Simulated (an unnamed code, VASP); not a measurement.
**Cross-check of Ni (monovacancy in Ni) between VASP and the unnamed code**

Aim: how closely do two programs agree when they are given the same cell, functional and k mesh? Of the first pair: The structure shown is the start of the unnamed-code relaxation below; VASP solves that cell, so the two are compared at the walk's first step.

Main program and level: unnamed code; plane waves, with VASP 6.6.1 beside it; PBEsol.

## Step 1: The starting structure

The cell holds 63 atoms: 63 Ni. Cell: a = 9.795 Å, b = 9.795 Å, c = 9.795 Å, α = 60.0°, β = 60.0°, γ = 60.0°. It derives from Ni (Ni (Fm-3m)). Nearest the centre at fractional (0.500, 0.500, 0.500): Ni31 at 2.45 Å, Ni28 at 2.45 Å, Ni27 at 2.45 Å, Ni45 at 2.45 Å, Ni42 at 2.45 Å, Ni43 at 2.45 Å, Ni40 at 2.45 Å, Ni58 at 2.45 Å.

## Step 2: unnamed code: relaxation, PBEsol

The unnamed code runs on its default PAW (the set named soft_2) files.

The two programs are compared at the cell with which this relaxation starts, whose forces are those of its first step.

input.yaml

```yaml
relax:
  f_tol: 0.02
  max_steps: 80
  escape_saddle: false
crystal:
  lattice:
    - [0.0, 6.92616936, 6.92616936]
    - [6.92616936, 0.0, 6.92616936]
    - [6.92616936, 6.92616936, 0.0]
  atoms:
    - { symbol: Ni, position: [0.0, 0.0, 0.0], spin: 0.7 }
    - { symbol: Ni, position: [0.0, 0.0, 0.25], spin: 0.7 }
    - { symbol: Ni, position: [0.0, 0.0, 0.5], spin: 0.7 }
    - { symbol: Ni, position: [0.0, 0.0, 0.75], spin: 0.7 }
    - { symbol: Ni, position: [0.0, 0.25, 0.0], spin: 0.7 }
    - { symbol: Ni, position: [0.0, 0.25, 0.25], spin: 0.7 }
    - { symbol: Ni, position: [0.0, 0.25, 0.5], spin: 0.7 }
    - { symbol: Ni, position: [0.0, 0.25, 0.75], spin: 0.7 }
    - { symbol: Ni, position: [0.0, 0.5, 0.0], spin: 0.7 }
    - { symbol: Ni, position: [0.0, 0.5, 0.25], spin: 0.7 }
    - { symbol: Ni, position: [0.0, 0.5, 0.5], spin: 0.7 }
    - { symbol: Ni, position: [0.0, 0.5, 0.75], spin: 0.7 }
    - { symbol: Ni, position: [0.0, 0.75, 0.0], spin: 0.7 }
    - { symbol: Ni, position: [0.0, 0.75, 0.25], spin: 0.7 }
    - { symbol: Ni, position: [0.0, 0.75, 0.5], spin: 0.7 }
    - { symbol: Ni, position: [0.0, 0.75, 0.75], spin: 0.7 }
    - { symbol: Ni, position: [0.25, 0.0, 0.0], spin: 0.7 }
    - { symbol: Ni, position: [0.25, 0.0, 0.25], spin: 0.7 }
    - { symbol: Ni, position: [0.25, 0.0, 0.5], spin: 0.7 }
    - { symbol: Ni, position: [0.25, 0.0, 0.75], spin: 0.7 }
    - { symbol: Ni, position: [0.25, 0.25, 0.0], spin: 0.7 }
    - { symbol: Ni, position: [0.25, 0.25, 0.25], spin: 0.7 }
    - { symbol: Ni, position: [0.25, 0.25, 0.5], spin: 0.7 }
    - { symbol: Ni, position: [0.25, 0.25, 0.75], spin: 0.7 }
    - { symbol: Ni, position: [0.25, 0.5, 0.0], spin: 0.7 }
    - { symbol: Ni, position: [0.25, 0.5, 0.25], spin: 0.7 }
    - { symbol: Ni, position: [0.25, 0.5, 0.5], spin: 0.7 }
    - { symbol: Ni, position: [0.25, 0.5, 0.75], spin: 0.7 }
    - { symbol: Ni, position: [0.25, 0.75, 0.0], spin: 0.7 }
    - { symbol: Ni, position: [0.25, 0.75, 0.25], spin: 0.7 }
    - { symbol: Ni, position: [0.25, 0.75, 0.5], spin: 0.7 }
    - { symbol: Ni, position: [0.25, 0.75, 0.75], spin: 0.7 }
    - { symbol: Ni, position: [0.5, 0.0, 0.0], spin: 0.7 }
    - { symbol: Ni, position: [0.5, 0.0, 0.25], spin: 0.7 }
    - { symbol: Ni, position: [0.5, 0.0, 0.5], spin: 0.7 }
    - { symbol: Ni, position: [0.5, 0.0, 0.75], spin: 0.7 }
    - { symbol: Ni, position: [0.5, 0.25, 0.0], spin: 0.7 }
    - { symbol: Ni, position: [0.5, 0.25, 0.25], spin: 0.7 }
    - { symbol: Ni, position: [0.5, 0.25, 0.5], spin: 0.7 }
    - { symbol: Ni, position: [0.5, 0.25, 0.75], spin: 0.7 }
    - { symbol: Ni, position: [0.5, 0.5, 0.0], spin: 0.7 }
    - { symbol: Ni, position: [0.5, 0.5, 0.25], spin: 0.7 }
    - { symbol: Ni, position: [0.5, 0.5, 0.75], spin: 0.7 }
    - { symbol: Ni, position: [0.5, 0.75, 0.0], spin: 0.7 }
    - { symbol: Ni, position: [0.5, 0.75, 0.25], spin: 0.7 }
    - { symbol: Ni, position: [0.5, 0.75, 0.5], spin: 0.7 }
    - { symbol: Ni, position: [0.5, 0.75, 0.75], spin: 0.7 }
    - { symbol: Ni, position: [0.75, 0.0, 0.0], spin: 0.7 }
    - { symbol: Ni, position: [0.75, 0.0, 0.25], spin: 0.7 }
    - { symbol: Ni, position: [0.75, 0.0, 0.5], spin: 0.7 }
    - { symbol: Ni, position: [0.75, 0.0, 0.75], spin: 0.7 }
    - { symbol: Ni, position: [0.75, 0.25, 0.0], spin: 0.7 }
    - { symbol: Ni, position: [0.75, 0.25, 0.25], spin: 0.7 }
    - { symbol: Ni, position: [0.75, 0.25, 0.5], spin: 0.7 }
    - { symbol: Ni, position: [0.75, 0.25, 0.75], spin: 0.7 }
    - { symbol: Ni, position: [0.75, 0.5, 0.0], spin: 0.7 }
    - { symbol: Ni, position: [0.75, 0.5, 0.25], spin: 0.7 }
    - { symbol: Ni, position: [0.75, 0.5, 0.5], spin: 0.7 }
    - { symbol: Ni, position: [0.75, 0.5, 0.75], spin: 0.7 }
    - { symbol: Ni, position: [0.75, 0.75, 0.0], spin: 0.7 }
    - { symbol: Ni, position: [0.75, 0.75, 0.25], spin: 0.7 }
    - { symbol: Ni, position: [0.75, 0.75, 0.5], spin: 0.7 }
    - { symbol: Ni, position: [0.75, 0.75, 0.75], spin: 0.7 }
basis:
  ecutwfc: 420
  xc_grid: 2
hamiltonian:
  xc: pbesol
kpoints:
  mp_grid: { grid: [3, 3, 3] }
magnetization:
  spin_polarized: true
scf:
  occupations: { method: methfessel_paxton, width: 0.1 }
  max_iter: 120
output:
  forces: true
checkpoint:
  write: "../relax.run"
  compress: false
  write_wavefunctions: true
  write_every: 100000
```

Run with:

```sh
dft run input.yaml --threads 4 --pin off --max-ram 14131MiB --backend cpu --events-out ev --progress --plain --runs-dir out
```

Numbers of over 12 decimals in the logs are rounded to 6 here.

What it wrote:

```text
Engine: dft, aarch64-unknown-linux-gnu
Pseudopotentials: kind: paw
Pseudopotential: Ni, paw, valence charge 18, recommended cutoff 420 eV (normal), Ni.paw
Functional definition: PBEsol
  exchange = pbesol_x
  correlation = pbesol_c
Crystal: 63 atoms, lattice volume = 664.522 Å³
Basis set: ecut = 420 eV, 12939 PW (Γ), exchange–correlation on 144×144×144 points (8 copies of the dense FFT grid, shifted against one another)
Bands: 707, of which v1, the nominal top of the filled ones, is band 567 counted from 1 (566 counted from 0)
Symmetry: 48 space group operations
Space group: Fm-3m (ITA 225), of the structure as read, at distance tolerance 8.7e-5 Å
Magnetic group: BNS 225.116 (UNI 1618), of the structure as read, at distance tolerance 8.7e-5 Å
k-points: 4 of 27
Non-local potential: Ni, projectors of the file, l = 0: 3, l = 1: 2, l = 2: 3, l = 3: 1
PAW form: soft (Blöchl's): semilocal exchange-correlation on the pseudo side does not see the compensation charge
PAW frozen core: Ni, regenerated for the run's functional, and the local potential with it (the file was generated under x = pbe(κ = 0.804, μ = 0.219515), c = pbe(β = 0.066725))
PAW one-centre angular grid: Ni, 590 points (default); XC on 64 Gauss nodes
Initial density: superposition of atomic densities (chi_scale 0.1, normalization cell)
Starting moments: Σ|m| = 44.1 μB on 63 of 63 sites
Initial wavefunctions: pseudopotential atomic-orbital guess
Functional: x = pbesol(κ = 0.804, μ = 0.123457), c = pbesol(β = 0.046)
SCF iter   1: F=—  HF=-365667.570789 eV  |F-HF|=—  |Δ(HF+E_count)|=         —  Δρ=9.08e-2 (↑2.74e-2 ↓9.08e-2)  dr2=5.37e1  dr2_m=6.55e0  M=49.437 μB ∫|m|=51.330 μB  β_m=0.30  ethr=3.10e-3  ⟨swp⟩=4.5  Hψ=16975  notcnv=0  defer=193
Mixer restart at iter 1: flushing history
preconditioner: auto → Kerker (q_TF=auto, 2.982 Å⁻¹)  [metal: Δε(μ)=0.014 eV  Ē_g=8.440 eV  σ=0.100 eV  W_gap=0.08  n_scr=306 (ndim 8)  ℏωp=36.2 eV  f_vac=0.003  D(μ)=93.93/eV (n_scr^D=1458)]
spin=Collinear: Kerker preconditioning applied to the charge; magnetization (m = ρ↑ − ρ↓) channel mixes plain (no charge-response kernel on spin).
SCF iter   2: F=—  HF=-365654.864364 eV  |F-HF|=—  |Δ(HF+E_count)|=    1.27e1  Δρ=2.80e-2 (↑2.80e-2 ↓2.46e-2)  dr2=1.87e0  dr2_m=3.39e0  M=48.661 μB ∫|m|=51.195 μB  β_m=0.32  ethr=3.10e-3  ⟨swp⟩=2.5  Hψ=8858  notcnv=0  defer=868
SCF iter   3: F=—  HF=-365676.183345 eV  |F-HF|=—  |Δ(HF+E_count)|=    2.13e1  Δρ=2.56e-2 (↑2.56e-2 ↓1.10e-2)  dr2=2.21e0  dr2_m=1.44e0  M=47.550 μB ∫|m|=50.887 μB  β_m=0.66  ethr=1.65e-4  ⟨swp⟩=2.2  Hψ=9694  notcnv=0  defer=879
SCF iter   4: F=—  HF=-365709.509610 eV  |F-HF|=—  |Δ(HF+E_count)|=    3.33e1  Δρ=1.99e-2 (↑1.85e-2 ↓1.99e-2)  dr2=6.74e0  dr2_m=2.99e-2  M=44.724 μB ∫|m|=49.779 μB  β_m=0.83  ethr=1.65e-4  ⟨swp⟩=2.4  Hψ=9202  notcnv=0  defer=879
SCF iter   5: F=—  HF=-365711.939197 eV  |F-HF|=—  |Δ(HF+E_count)|=    2.43e0  Δρ=1.42e-2 (↑9.86e-3 ↓1.42e-2)  dr2=2.41e0  dr2_m=3.48e-2  M=43.378 μB ∫|m|=48.685 μB  β_m=0.59  ethr=1.65e-4  ⟨swp⟩=2.0  Hψ=9135  notcnv=0  defer=880
SCF iter   6: F=—  HF=-365711.597467 eV  |F-HF|=—  |Δ(HF+E_count)|=   3.42e-1  Δρ=3.04e-3 (↑2.10e-3 ↓3.04e-3)  dr2=4.02e-1  dr2_m=3.42e-3  M=43.361 μB ∫|m|=48.641 μB  β_m=0.67  ethr=1.65e-4  ⟨swp⟩=2.0  Hψ=9081  notcnv=0  defer=880
SCF iter   7: F=—  HF=-365711.736209 eV  |F-HF|=—  |Δ(HF+E_count)|=         —  Δρ=2.01e-3 (↑1.86e-3 ↓2.01e-3)  dr2=4.35e-2  dr2_m=1.88e-2  M=42.481 μB ∫|m|=47.802 μB  β_m=0.67  ethr=3.55e-5  ⟨swp⟩=2.0  Hψ=7462  notcnv=0  defer=880
Mixer restart at iter 7: flushing history
SCF iter   8: F=—  HF=-365711.738085 eV  |F-HF|=—  |Δ(HF+E_count)|=   1.88e-3  Δρ=1.84e-3 (↑9.70e-4 ↓1.84e-3)  dr2=3.38e-2  dr2_m=7.67e-3  M=42.309 μB ∫|m|=47.620 μB  β_m=0.84  ethr=3.84e-6  ⟨swp⟩=2.1  Hψ=8550  notcnv=0  defer=880
SCF iter   9: F=—  HF=-365711.742421 eV  |F-HF|=—  |Δ(HF+E_count)|=   4.34e-3  Δρ=2.16e-3 (↑1.28e-3 ↓2.16e-3)  dr2=5.29e-2  dr2_m=3.32e-3  M=42.255 μB ∫|m|=47.555 μB  β_m=0.72  ethr=2.98e-6  ⟨swp⟩=2.1  Hψ=9899  notcnv=0  defer=880
SCF iter  10: F=—  HF=-365711.732869 eV  |F-HF|=—  |Δ(HF+E_count)|=   9.55e-3  Δρ=6.10e-4 (↑2.43e-4 ↓6.10e-4)  dr2=3.76e-3  dr2_m=3.48e-4  M=42.143 μB ∫|m|=47.426 μB  β_m=0.72  ethr=2.98e-6  ⟨swp⟩=2.0  Hψ=8039  notcnv=0  defer=880
SCF iter  11: F=—  HF=-365711.732923 eV  |F-HF|=—  |Δ(HF+E_count)|=   5.38e-5  Δρ=2.39e-4 (↑2.39e-4 ↓1.85e-4)  dr2=1.87e-3  dr2_m=7.70e-5  M=42.147 μB ∫|m|=47.431 μB  β_m=0.80  ethr=3.32e-7  ⟨swp⟩=2.0  Hψ=9188  notcnv=0  defer=880
SCF iter  12: F=—  HF=-365711.732987 eV  |F-HF|=—  |Δ(HF+E_count)|=   6.43e-5  Δρ=4.25e-4 (↑1.49e-4 ↓4.25e-4)  dr2=2.34e-3  dr2_m=1.54e-4  M=42.193 μB ∫|m|=47.477 μB  β_m=0.80  ethr=1.65e-7  ⟨swp⟩=2.0  Hψ=8124  notcnv=0  defer=880
[...]
--- Relaxed structure (4 steps of the walk, 4 accepted, 0 SCFs on fresh bases) ---
  F+E_penalty+E_count = -365711.50744102 eV   max|allowed force component| = 7.168e-3 eV/Å
  atoms:
    - { symbol: Ni, position: [0, 0, 0] }
    - { symbol: Ni, position: [0, 0, 0.250155] }
    - { symbol: Ni, position: [0, 0, 0.5] }
    - { symbol: Ni, position: [0, 0, 0.749845] }
    - { symbol: Ni, position: [0.0, 0.250155, 0.0] }
    - { symbol: Ni, position: [-0.000689809, 0.250352, 0.250352] }
    - { symbol: Ni, position: [-0.000689809, 0.250352, 0.499987] }
    - { symbol: Ni, position: [2.7755575615628914e-17, 0.250155, 0.749845] }
    - { symbol: Ni, position: [0.0, 0.5, 0.0] }
    - { symbol: Ni, position: [-0.000689809, 0.499987, 0.250352] }
    - { symbol: Ni, position: [0.0, 0.5, 0.5] }
    - { symbol: Ni, position: [0.000689809, 0.500013, 0.749648] }
    - { symbol: Ni, position: [0.0, 0.749845, 0.0] }
    - { symbol: Ni, position: [5.551115123125783e-17, 0.749845, 0.250155] }
    - { symbol: Ni, position: [0.000689809, 0.749648, 0.500013] }
    - { symbol: Ni, position: [0.000689809, 0.749648, 0.749648] }
    - { symbol: Ni, position: [0.250155, 0.0, 0.0] }
    - { symbol: Ni, position: [0.250352, -0.000689809, 0.250352] }
    - { symbol: Ni, position: [0.250352, -0.000689809, 0.499987] }
    - { symbol: Ni, position: [0.250155, 2.7755575615628914e-17, 0.749845] }
    - { symbol: Ni, position: [0.250352, 0.250352, -0.000689809] }
    - { symbol: Ni, position: [0.25, 0.25, 0.25] }
    - { symbol: Ni, position: [0.250352, 0.250352, 0.499987] }
    - { symbol: Ni, position: [0.250968, 0.250968, 0.749032] }
[...]
- { symbol: Ni, position: [0.749648, 0.500013, 0.000689809] }
    - { symbol: Ni, position: [0.747072, 0.500000, 0.252928] }
    - { symbol: Ni, position: [0.747072, 0.5, 0.5] }
    - { symbol: Ni, position: [0.749648, 0.500013, 0.749648] }
    - { symbol: Ni, position: [0.749648, 0.749648, 0.000689809] }
    - { symbol: Ni, position: [0.749032, 0.749032, 0.250968] }
    - { symbol: Ni, position: [0.749648, 0.749648, 0.500013] }
    - { symbol: Ni, position: [0.75, 0.75, 0.75] }
```

Run time: 14 min. Hardware: 4 threads of Arm Neoverse V2, shared host; peak memory 11 GiB.

In the SCF lines HF is the Harris–Foulkes energy and dr2 the Hartree energy of the density residual, in eV; the loop may stop once dr2 is under the threshold and the program's other checks hold. Hψ counts applications of the Hamiltonian.

## Step 3: VASP: single point, PBEsol, start cell, pair 1

The same cell, functional, mesh and smearing now go to VASP, with its own data sets.

Lines of VASP's logs that name or quote its potential files are left out.

INCAR

```
SYSTEM = Ni
PREC = Accurate
ENCUT = 520
EDIFF = 1E-06
NELM = 200
ISMEAR = 1
SIGMA = 0.1
LREAL = Auto
ALGO = Normal
GGA = PS
NBANDS = 368
ISPIN = 2
MAGMOM = 0.72 0.73 0.74 0.73 0.73 0.71 0.71 0.73 0.74 0.71 0.74 0.71 0.73 0.73 0.71 0.71 0.73 0.71 0.71 0.73 0.71 0.72 0.71 0.72 0.71 0.71 0.76 0.76 0.73 0.72 0.76 0.72 0.74 0.71 0.74 0.71 0.71 0.71 0.76 0.76 0.74 0.76 0.76 0.71 0.76 0.76 0.71 0.73 0.73 0.71 0.71 0.73 0.72 0.76 0.72 0.71 0.76 0.76 0.71 0.71 0.72 0.71 0.72
LASPH = .TRUE.
LMAXMIX = 4
LORBIT = 11
LWAVE = .FALSE.
LCHARG = .FALSE.
ISIF = 2
GGA_COMPAT = .FALSE.
KPAR = 4
```

POSCAR

```
Ni
1.0
    0.0000000000      6.9261693552      6.9261693552
    6.9261693552      0.0000000000      6.9261693552
    6.9261693552      6.9261693552      0.0000000000
Ni
63
Direct
    0.0000000000      0.0000000000      0.0000000000
    0.0000000000      0.0000000000      0.2499999768
    0.0000000000      0.0000000000      0.5000000000
    0.0000000000      0.0000000000      0.7500000232
    0.0000000000      0.2499999768      0.0000000000
    0.9999999936      0.2500000064      0.2500000064
    0.9999999936      0.2500000064      0.4999999936
    0.0000000000      0.2499999768      0.7500000232
    0.0000000000      0.5000000000      0.0000000000
    0.9999999936      0.4999999936      0.2500000064
    0.0000000000      0.5000000000      0.5000000000
    0.0000000064      0.5000000064      0.7499999936
    0.0000000000      0.7500000232      0.0000000000
    0.0000000000      0.7500000232      0.2499999768
    0.0000000064      0.7499999936      0.5000000064
    0.0000000064      0.7499999936      0.7499999936
    0.2499999768      0.0000000000      0.0000000000
    0.2500000064      0.9999999936      0.2500000064
    0.2500000064      0.9999999936      0.4999999936
    0.2499999768      0.0000000000      0.7500000232
    0.2500000064      0.2500000064      0.9999999936
    0.2500000000      0.2500000000      0.2500000000
    0.2500000064      0.2500000064      0.4999999936
    0.2500000128      0.2500000128      0.7499999872
    0.2500000064      0.4999999936      0.9999999936
    0.2500000064      0.4999999936      0.2500000064
    0.2499999768      0.5000000000      0.5000000000
    0.2499999768      0.5000000000      0.7500000232
    0.2499999768      0.7500000232      0.0000000000
    0.2500000128      0.7499999872      0.2500000128
    0.2499999768      0.7500000232      0.5000000000
    0.2500000128      0.7499999872      0.7499999872
    0.5000000000      0.0000000000      0.0000000000
    0.4999999936      0.9999999936      0.2500000064
    0.5000000000      0.0000000000      0.5000000000
    0.5000000064      0.0000000064      0.7499999936
    0.4999999936      0.2500000064      0.9999999936
    0.4999999936      0.2500000064      0.2500000064
    0.5000000000      0.2499999768      0.5000000000
    0.5000000000      0.2499999768      0.7500000232
    0.5000000000      0.5000000000      0.0000000000
    0.5000000000      0.5000000000      0.2499999768
    0.5000000000      0.5000000000      0.7500000232
    0.5000000064      0.7499999936      0.0000000064
    0.5000000000      0.7500000232      0.2499999768
    0.5000000000      0.7500000232      0.5000000000
    0.5000000064      0.7499999936      0.7499999936
    0.7500000232      0.0000000000      0.0000000000
    0.7500000232      0.0000000000      0.2499999768
    0.7499999936      0.0000000064      0.5000000064
    0.7499999936      0.0000000064      0.7499999936
    0.7500000232      0.2499999768      0.0000000000
    0.7499999872      0.2500000128      0.2500000128
    0.7500000232      0.2499999768      0.5000000000
    0.7499999872      0.2500000128      0.7499999872
    0.7499999936      0.5000000064      0.0000000064
    0.7500000232      0.5000000000      0.2499999768
    0.7500000232      0.5000000000      0.5000000000
    0.7499999936      0.5000000064      0.7499999936
    0.7499999936      0.7499999936      0.0000000064
    0.7499999872      0.7499999872      0.2500000128
    0.7499999936      0.7499999936      0.5000000064
    0.7500000000      0.7500000000      0.7500000000
```

KPOINTS

```
Automatic mesh
0
Gamma
3 3 3
0 0 0
```

PAW data sets: Ni (PBE family, release 64).

Run with:

```sh
mpirun -np 8 vasp_std
```

What it wrote:

```text
[banner, memory and clock lines left out]
running    8 mpi-ranks, on    1 nodes
[...]
|                                                                             |
|           W    W    AA    RRRRR   N    N  II  N    N   GGGG   !!!           |
|           W    W   A  A   R    R  NN   N  II  NN   N  G    G  !!!           |
|           W    W  A    A  R    R  N N  N  II  N N  N  G       !!!           |
|           W WW W  AAAAAA  RRRRR   N  N N  II  N  N N  G  GGG   !            |
|           WW  WW  A    A  R   R   N   NN  II  N   NN  G    G                |
|           W    W  A    A  R    R  N    N  II  N    N   GGGG   !!!           |
|                                                                             |
|     For optimal performance we recommend to set                             |
|       NCORE = 2 up to number-of-cores-per-socket                            |
|     NCORE specifies how many cores store one orbital (NPAR=cpu/NCORE).      |
|     This setting can greatly improve the performance of VASP for DFT.       |
[...]
|                                                                             |
|     You enforced a specific xc type in the INCAR file but a different       |
|     [... a line on the potential file left out ...]
|     I HOPE YOU KNOW WHAT YOU ARE DOING!                                     |
|                                                                             |

 LDA part: xc-table for (Slater+PW92), standard interpolation
 POSCAR, INCAR and KPOINTS ok, starting setup
[...]
entering main loop
       N       E                     dE             d eps       ncg     rms          rms(c)
DAV:   1     0.590635396650E+04    0.59064E+04   -0.26138E+05  5888   0.252E+03
DAV:   2     0.314135362766E+03   -0.55922E+04   -0.54415E+04  5888   0.549E+02
DAV:   3    -0.416320332159E+03   -0.73046E+03   -0.63380E+03  5888   0.225E+02
DAV:   4    -0.459672425281E+03   -0.43352E+02   -0.40406E+02  6208   0.595E+01
[...]
DAV:  24    -0.384634480656E+03   -0.19405E-04   -0.12549E-04  6312   0.699E-02    0.390E-02
DAV:  25    -0.384634489688E+03   -0.90325E-05   -0.21245E-05  7424   0.268E-02    0.199E-02
DAV:  26    -0.384634490292E+03   -0.60313E-06   -0.54573E-06  4928   0.188E-02
   1 F= -.38463449E+03 E0= -.38462094E+03  d E =-.406531E-01  mag=    41.9709
```

From OUTCAR (step 3):

```text
  FREE ENERGIE OF THE ION-ELECTRON SYSTEM (eV)
  ---------------------------------------------------
  free  energy   TOTEN  =      -384.6344902916 eV

  energy  without entropy=     -384.5938371942  energy(sigma->0) =     -384.62093926

 magnetization (x)
# of ion       s       p       d       tot
------------------------------------------
    1       -0.007  -0.026   0.705   0.672
    2       -0.006  -0.026   0.705   0.674
    3       -0.006  -0.026   0.721   0.689
    4       -0.006  -0.026   0.705   0.674
    5       -0.006  -0.026   0.705   0.674
    6       -0.006  -0.025   0.690   0.659
    7       -0.006  -0.025   0.690   0.659
    8       -0.006  -0.026   0.705   0.674
    9       -0.006  -0.026   0.721   0.689
   10       -0.006  -0.025   0.690   0.659
   11       -0.006  -0.026   0.721   0.689
   12       -0.006  -0.025   0.690   0.659
   13       -0.006  -0.026   0.705   0.674
[...]
--------------------------------------------------
tot         -0.382  -1.600  44.357  42.375
```

The magnetic state follows from one typed start and may not be the lowest.

## Step 4: Differences

Known differences besides the potentials themselves: VASP starts from the moments at which the unnamed code ended; the data sets hold 1134 valence electrons in the unnamed code (on its default PAW (the set named soft_2) files) and 630 in VASP; the cutoff is 420 eV in the unnamed code and 520 eV in VASP (PREC = Accurate, projectors in real space); the unnamed code makes its cores anew for this functional, VASP keeps those of its PBE data sets. Total energies have different zeros and are not compared.

Forces on 10 of the 63 atoms, those with the largest forces and the largest differences (eV/Å; atoms numbered as in POSCAR):

```tsv
atom	unnamed code x, y, z	VASP x, y, z
Ni24	0.000, 0.000, 0.149	0.000, 0.000, 0.141
Ni27	0.000, 0.181, 0.181	0.000, 0.179, 0.179
Ni28	-0.181, 0.000, 0.181	-0.179, 0.000, 0.179
Ni30	0.000, 0.149, 0.000	0.000, 0.141, 0.000
Ni31	-0.181, 0.181, 0.000	-0.179, 0.179, 0.000
Ni32	-0.149, 0.000, 0.000	-0.141, 0.000, 0.000
Ni40	0.000, -0.181, 0.181	0.000, -0.179, 0.179
Ni42	0.181, 0.181, 0.000	0.179, 0.179, 0.000
Ni43	-0.181, -0.181, 0.000	-0.179, -0.179, 0.000
Ni45	0.000, 0.181, -0.181	0.000, 0.179, -0.179
```

The forces differ by 2.2 meV/Å r.m.s., which is 3.1 % of the r.m.s. force of 0.070 eV/Å (both taken over all components). Moments aren't recorded for both runs of this pair, so they may hold unlike magnetic states.

## Step 5: unnamed code: relaxation, PBEsol

This run makes the geometry at which the two programs are then compared.

The structure compared here is the end of the unnamed-code relaxation.

This is the run of step 2 again, met here at its other cell.

(Part 1 of 2 ends here.)

[Lines on the potential files, build, host, timing and source positions are cut from VASP's logs without a mark.]

[Logs are printed without paths, hosts, clocks, repeated set-up lines and the standing remarks that a program may print on its own settings, such as how far it seeks lower states.]

[Hosts, paths, dates, database ids (printed as entryN), source tags and the programs' standing remarks are cut or masked in the printed files.]

[VASP runs that did not converge can be left out without a line of their own.]
